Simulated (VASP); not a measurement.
# ZrOs (Pm-3m) in VASP: relaxation of cell and atoms with r2SCAN

Aim: the relaxation of cell and atoms of ZrOs with r2SCAN.

All numbers are computed with VASP 6.6.1; they aren't measurements. Logs are shortened: lines on timing, memory, paths and dates and some standing lists are left out, and cuts for length are marked.

## Step 1: The cell of the first run

Symmetry: Pm-3m, No. 221, cubic system. The conventional cell has a = 3.275 Å, b = 3.275 Å, c = 3.275 Å, α = 90.00°, β = 90.00°, γ = 90.00°. Within 3.7 Å of Zr (site symmetry m-3m) lie 8 Os at 2.84 Å and 6 Zr at 3.28 Å. Os (site symmetry m-3m) has 8 Zr at 2.84 Å and 6 Os at 3.28 Å within 3.7 Å.

## Step 2: Relaxation of cell and atoms, r2SCAN

Contents of POSCAR:

```
ZrOs
1.0
    3.2754591507      0.0000000000      0.0000000000
    0.0000000000      3.2754591507      0.0000000000
    0.0000000000      0.0000000000      3.2754591507
Zr Os
1 1
Direct
    0.5000000000      0.5000000000      0.5000000000
    0.0000000000      0.0000000000      0.0000000000
```

Contents of INCAR.step1:

```
SYSTEM = ZrOs
PREC = Accurate
ENCUT = 600
ISMEAR = 0
SIGMA = 0.1
LREAL = .FALSE.
LASPH = .TRUE.
NELM = 80
GGA = PE
ALGO = Normal
EDIFF = 1E-4
LWAVE = .TRUE.
LCHARG = .FALSE.
```

Contents of INCAR.step2:

```
SYSTEM = ZrOs
PREC = Accurate
ENCUT = 600
EDIFF = 1E-6
ISMEAR = 0
SIGMA = 0.1
LREAL = .FALSE.
LASPH = .TRUE.
NELM = 80
ALGO = Normal
ISIF = 3
LWAVE = .FALSE.
LCHARG = .FALSE.
METAGGA = R2SCAN
LMIXTAU = .TRUE.
IBRION = 2
NSW = 80
EDIFFG = -0.01
ISTART = 1
```

Contents of KPOINTS:

```
regular mesh
0
G
  12 12 12
  0 0 0
```

Potentials or basis: VASP PAW PBE potentials, release 64 (Zr_sv, Os).

The run is started by

```console
cat potpaw_PBE.64/Zr_sv/POTCAR potpaw_PBE.64/Os/POTCAR > POTCAR
cp INCAR.step1 INCAR
mpirun -np 1 vasp_std > vasp.out
cp INCAR.step2 INCAR
mpirun -np 1 vasp_std > vasp.out
```

OUTCAR:

```text
SYSTEM = ZrOs
   PREC = Accurate
   ENCUT = 600
   EDIFF = 1E-6
   ISMEAR = 0
   LREAL = .FALSE.
   LASPH = .TRUE.
   NELM = 80
   ISIF = 3
   METAGGA = R2SCAN
   IBRION = 2
   NSW = 80
   EDIFFG = -0.01
   ISTART = 1

 ion  position               nearest neighbor table
   1  0.500  0.500  0.500-   2 2.84   2 2.84   2 2.84   2 2.84   2 2.84   2 2.84   2 2.84   2 2.84

   2  0.000  0.000  0.000-   1 2.84   1 2.84   1 2.84   1 2.84   1 2.84   1 2.84   1 2.84   1 2.84

  LATTYP: Found a simple cubic cell.
 ALAT       =     3.2754591507

  Lattice vectors:

 A1 = (   3.2754591507,   0.0000000000,   0.0000000000)
 A2 = (   0.0000000000,   3.2754591507,   0.0000000000)
 A3 = (   0.0000000000,   0.0000000000,   3.2754591507)

Analysis of symmetry for initial positions (statically):
=====================================================================
 Subroutine PRICEL returns:
 Original cell was already a primitive cell.

 Routine SETGRP: Setting up the symmetry group for a
 simple cubic supercell.

 Subroutine GETGRP returns: Found 48 space group operations
 (whereof 48 operations were pure point group operations)
 out of a pool of 48 trial point group operations.

The static configuration has the point symmetry O_h .

Analysis of symmetry for dynamics (positions and initial velocities):
=====================================================================
 Subroutine PRICEL returns:
 Original cell was already a primitive cell.

 Routine SETGRP: Setting up the symmetry group for a
 simple cubic supercell.

 Subroutine GETGRP returns: Found 48 space group operations
 (whereof 48 operations were pure point group operations)
 out of a pool of 48 trial point group operations.

The dynamic configuration has the point symmetry O_h .

 Subroutine INISYM returns: Found 48 space group operations
 (whereof 48 operations are pure point group operations),
 and found     1 'primitive' translations

----------------------------------------------------------------------------------------

                                     Primitive cell

  volume of cell :      35.1412

  direct lattice vectors                    reciprocal lattice vectors
     3.275459151  0.000000000  0.000000000     0.305300709  0.000000000  0.000000000
     0.000000000  3.275459151  0.000000000     0.000000000  0.305300709  0.000000000
     0.000000000  0.000000000  3.275459151     0.000000000  0.000000000  0.305300709

  length of vectors
     3.275459151  3.275459151  3.275459151     0.305300709  0.305300709  0.305300709

  position of ions in fractional coordinates (direct lattice)
     0.500000000  0.500000000  0.500000000
     0.000000000  0.000000000  0.000000000

  ion indices of the primitive-cell ions
   primitive index   ion index
                 1           1
                 2           2

----------------------------------------------------------------------------------------

 KPOINTS: regular mesh

Automatic generation of k-mesh.
 Grid dimensions read from file:
 generate k-points for:   12   12   12

 Generating k-lattice:

  Cartesian coordinates                     Fractional coordinates (reciprocal lattice)
     0.025441726  0.000000000  0.000000000     0.083333333  0.000000000  0.000000000
     0.000000000  0.025441726  0.000000000     0.000000000  0.083333333  0.000000000
     0.000000000  0.000000000  0.025441726     0.000000000  0.000000000  0.083333333

  Length of vectors
     0.025441726  0.025441726  0.025441726

  Shift w.r.t. Gamma in fractional coordinates (k-lattice)
     0.000000000  0.000000000  0.000000000

 Subroutine IBZKPT returns following result:
 ===========================================

 Found     84 irreducible k-points:

 Following reciprocal coordinates:
            Coordinates               Weight
  0.000000  0.000000  0.000000      1.000000
  0.083333  0.000000  0.000000      6.000000
  0.166667  0.000000  0.000000      6.000000
  0.250000  0.000000  0.000000      6.000000
  0.333333  0.000000  0.000000      6.000000
  0.416667  0.000000  0.000000      6.000000
[... 16 lines left out ...]
  0.333333  0.333333  0.000000     12.000000
  0.416667  0.333333  0.000000     24.000000
 [... further k-points ...]
   k-points           NKPTS =     84   k-points in BZ     NKDIM =     84   number of bands    NBANDS=     14
   number of dos      NEDOS =    301   number of ions     NIONS =      2
   total plane-waves  NPLWV =  21952
   dimension x,y,z NGX =    28 NGY =   28 NGZ =   28
   dimension x,y,z NGXF=    56 NGYF=   56 NGZF=   56
   ions per type =               1   1
   NGX,Y,Z   is equivalent  to a cutoff of  14.21, 14.21, 14.21 a.u.
   NGXF,Y,Z  is equivalent  to a cutoff of  28.42, 28.42, 28.42 a.u.
 SYSTEM =  ZrOs
   PREC   = accura    normal or accurate (medium, high low for compatibility)
   ISTART =      1    job   : 0-new  1-cont  2-samecut
   ICHARG =      0    charge: 1-file 2-atom 10-const
   ISPIN  =      1    spin polarized calculation?
   LNONCOLLINEAR =      F non collinear calculations
   LSORBIT =      F    spin-orbit coupling
   LASPH  =      T    aspherical Exc in radial PAW
   ENCUT  =  600.0 eV  44.10 Ry    6.64 a.u.   6.54  6.54  6.54*2*pi/ulx,y,z
   NELM   =     80;   NELMIN=  2; NELMDL=  0     # of ELM steps
   EDIFF  = 0.1E-05   stopping-criterion for ELM
   LREAL  =      F    real-space projection
   EDIFFG = -.1E-01   stopping-criterion for IOM
   NSW    =     80    number of steps for IOM
   IBRION =      2    ionic relax: 0-MD 1-quasi-New 2-CG
   NFREE  =      1    steps in history (QN), initial steepest desc. (CG)
   ISIF   =      3    stress and relaxation
   ISYM   =      2    0-nonsym 1-usesym 2-fastsym
   POTIM  = 0.5000    time-step for ionic-motion
   TEBEG  =    0.0;   TEEND  =   0.0 temperature during run
   PSTRESS=    0.0 pullay stress
   NELECT =      20.0000    total number of electrons
   NUPDOWN=      -1.0000    fix difference up-down
   EMIN   =  10.00;   EMAX   =-10.00  energy-range for DOS
   EFERMI =   0.00;   METHOD = LEGACY
   ISMEAR =     0;   SIGMA  =   0.10  broadening in eV -4-tet -1-fermi 0-gaus
   EFERMI_NEDOS =   21; number of points for ismear=-14 and -15
   IALGO  =     38    algorithm
   IMIX   =      4    mixing-type and parameters
     AMIX     =   0.40;   BMIX     =  1.00
     AMIX_MAG =   1.60;   BMIX_MAG =  1.00
  volume/ion in A,a.u.               =      17.57       118.57
  Fermi-wavevector in a.u.,A,eV,Ry     =   1.356686  2.563765 25.042837  1.840597
  Thomas-Fermi vector in A             =   2.483668
   LORBIT       =      0    0 simple, 1 ext, 2 COOP (PROOUT), +10 PAW based schemes
   METAGGA = R2SCAN    functional components
   LHFCALC =     F    Hartree Fock is set to
   AEXX    =    0.0000 exact exchange contribution
   IVDW    =     0    specifies the selected vdW correction
   LEPSILON=     F    determine dielectric tensor
   LRPA    =     F    only Hartree local field effects (RPA)
 conjugate gradient relaxation of ions
 non-spin polarized calculation
 Gauss-broadening in eV      SIGMA  =   0.10
  energy-cutoff  :      600.00
  volume of cell :       35.14
 maximum number of plane-waves:      1208
 NGX is ok and might be reduce to    28
   NGX = 13   NGY = 13   NGZ = 13

--------------------------------------- Ionic step        1  -------------------------------------------

 number of electron      20.0000000 magnetization

 Free energy of the ion-electron system (eV)
  ---------------------------------------------------
  ext. energy  EPLUGINS =         0.00000000
  ---------------------------------------------------
  free energy    TOTEN  =       -77.08682514 eV

  energy without entropy =      -77.08533310  energy(sigma->0) =      -77.08607912

------------------------ aborting loop because EDIFF is reached ----------------------------------------

  FORCE on cell =-STRESS in cart. coord.  units (eV):
  Direction    XX          YY          ZZ          XY          YZ          ZX
  --------------------------------------------------------------------------------------
  -------------------------------------------------------------------------------------
  Total       -0.0902331     -0.0902331     -0.0902331     -0.0000000     -0.0000000      0.0000000
  in kB       -4.1139562     -4.1139562     -4.1139562     -0.0000000     -0.0000000      0.0000000
  external PRESSURE =      -4.1139562 kB  Pullay stress =       0.0000000 kB
[... 57 lines left out ...]
  energy  without entropy=      -77.0847739922  energy(sigma->0) =      -77.08557332

--------------------------------------- Ionic step        3  -------------------------------------------

 number of electron      20.0000000 magnetization

 Free energy of the ion-electron system (eV)
  ---------------------------------------------------
  ext. energy  EPLUGINS =         0.00000000
  ---------------------------------------------------
  free energy    TOTEN  =       -77.08690839 eV

  energy without entropy =      -77.08538697  energy(sigma->0) =      -77.08614768

 E-fermi :   9.6361     XC(G=0): -13.6546

 val. band max:        9.5725118601   @ k =   0.5000   0.3333   0.0000
 cond. band min:       9.6395344135   @ k =   0.4167   0.0833   0.0833
 fundamental gap:      0.0670225535
 Fermi energy:         9.6360972475

 k-point     1 :       0.0000    0.0000    0.0000
  band No.  band energies     occupation
      1     -40.8724      2.00000
      2     -18.0209      2.00000
      3     -18.0209      2.00000
      4     -18.0209      2.00000
      5       1.2953      2.00000
      6       4.3828      2.00000
      7       4.3828      2.00000
      8       7.9577      2.00000
      9       7.9577      2.00000
     10       7.9577      2.00000
     11      12.0648      0.00000
     12      12.0648      0.00000
     13      15.0330      0.00000
     14      15.0330      0.00000
[... 375 lines left out ...]
 k-point    24 :       0.4167    0.3333    0.0000
  band No.  band energies     occupation
      1     -40.8022      2.00000
      2     -18.4257      2.00000
      3     -18.3262      2.00000
      4     -17.9602      2.00000
      5       3.9799      2.00000
      6       4.8915      2.00000
      7       6.4785      2.00000
      8       6.8055      2.00000
      9       7.9866      2.00000
     10       8.8135      2.00000
     11      10.7309      0.00000
     12      11.7750      0.00000
     13      12.1500      0.00000
     14      13.9475      0.00000

 [... further k-points ...]
[... 5 lines left out ...]
  --------------------------------------------------------------------------------------
  -------------------------------------------------------------------------------------
  Total        0.0057382      0.0057382      0.0057382      0.0000000      0.0000000     -0.0000000
  in kB        0.2621092      0.2621092      0.2621092      0.0000000      0.0000000     -0.0000000
  external PRESSURE =       0.2621092 kB  Pullay stress =       0.0000000 kB
[... 17 lines left out ...]
  FREE ENERGIE OF THE ION-ELECTRON SYSTEM (eV)
  ---------------------------------------------------
  free  energy   TOTEN  =       -77.0869083944 eV

  energy  without entropy=      -77.0853869663  energy(sigma->0) =      -77.08614768

 reached required accuracy - stopping structural energy minimisation
```

Run time: 12 min. Hardware: 1 thread of Oxide Virtual Turin-like, shared host; peak memory 0.19 GiB.

Results:

```yaml
Free_energy: -77.0869 eV
Relaxed_volume: 17.54 Å³/atom
Relaxed_cell: a = 3.273 Å, b = 3.273 Å, c = 3.273 Å, α = 90.00°, β = 90.00°, γ = 90.00°
Space_group_after_relaxing_to_0.1_Å: Pm-3m (No. 221)
Energy_gained_by_relaxing: 0.0 meV/atom
Ionic_steps: 3
Pressure_after_relaxing: 0.0 GPa
Band_gap_on_the_k_mesh: zero (bands 10 and 11 overlap by 1.60 eV)
```

Final structure:
```yaml
crystal:
  lattice:
    - [3.27341, 0.00000, 0.00000]
    - [0.00000, 3.27341, 0.00000]
    - [0.00000, 0.00000, 3.27341]
  atoms:
    - { symbol: Zr, position: [0.50000, 0.50000, 0.50000] }
    - { symbol: Os, position: [0.00000, 0.00000, 0.00000] }
```

Levels at points of the mesh, in eV from the Fermi level:
```
           k point  band 8  band 9  band 10  band 11  band 12  band 13
(0.00, 0.00, 0.00)   -1.68   -1.68    -1.68     2.43     2.43     5.40
(0.50, 0.00, 0.00)   -1.83   -1.83    -0.95    -0.81     1.11     1.11
(0.50, 0.50, 0.00)   -3.45    0.71     0.77     1.12     1.12     3.01
(0.50, 0.50, 0.50)   -2.21   -2.21    -2.21     0.81     0.81     4.14
```

Caveat: the PAW data sets were made with another functional, which shifts forces and pressure a little; spin-orbit coupling is left out, which moves the levels of the heavy elements.

The gap in the log of VASP goes by the Fermi energy; the results here count the filled bands.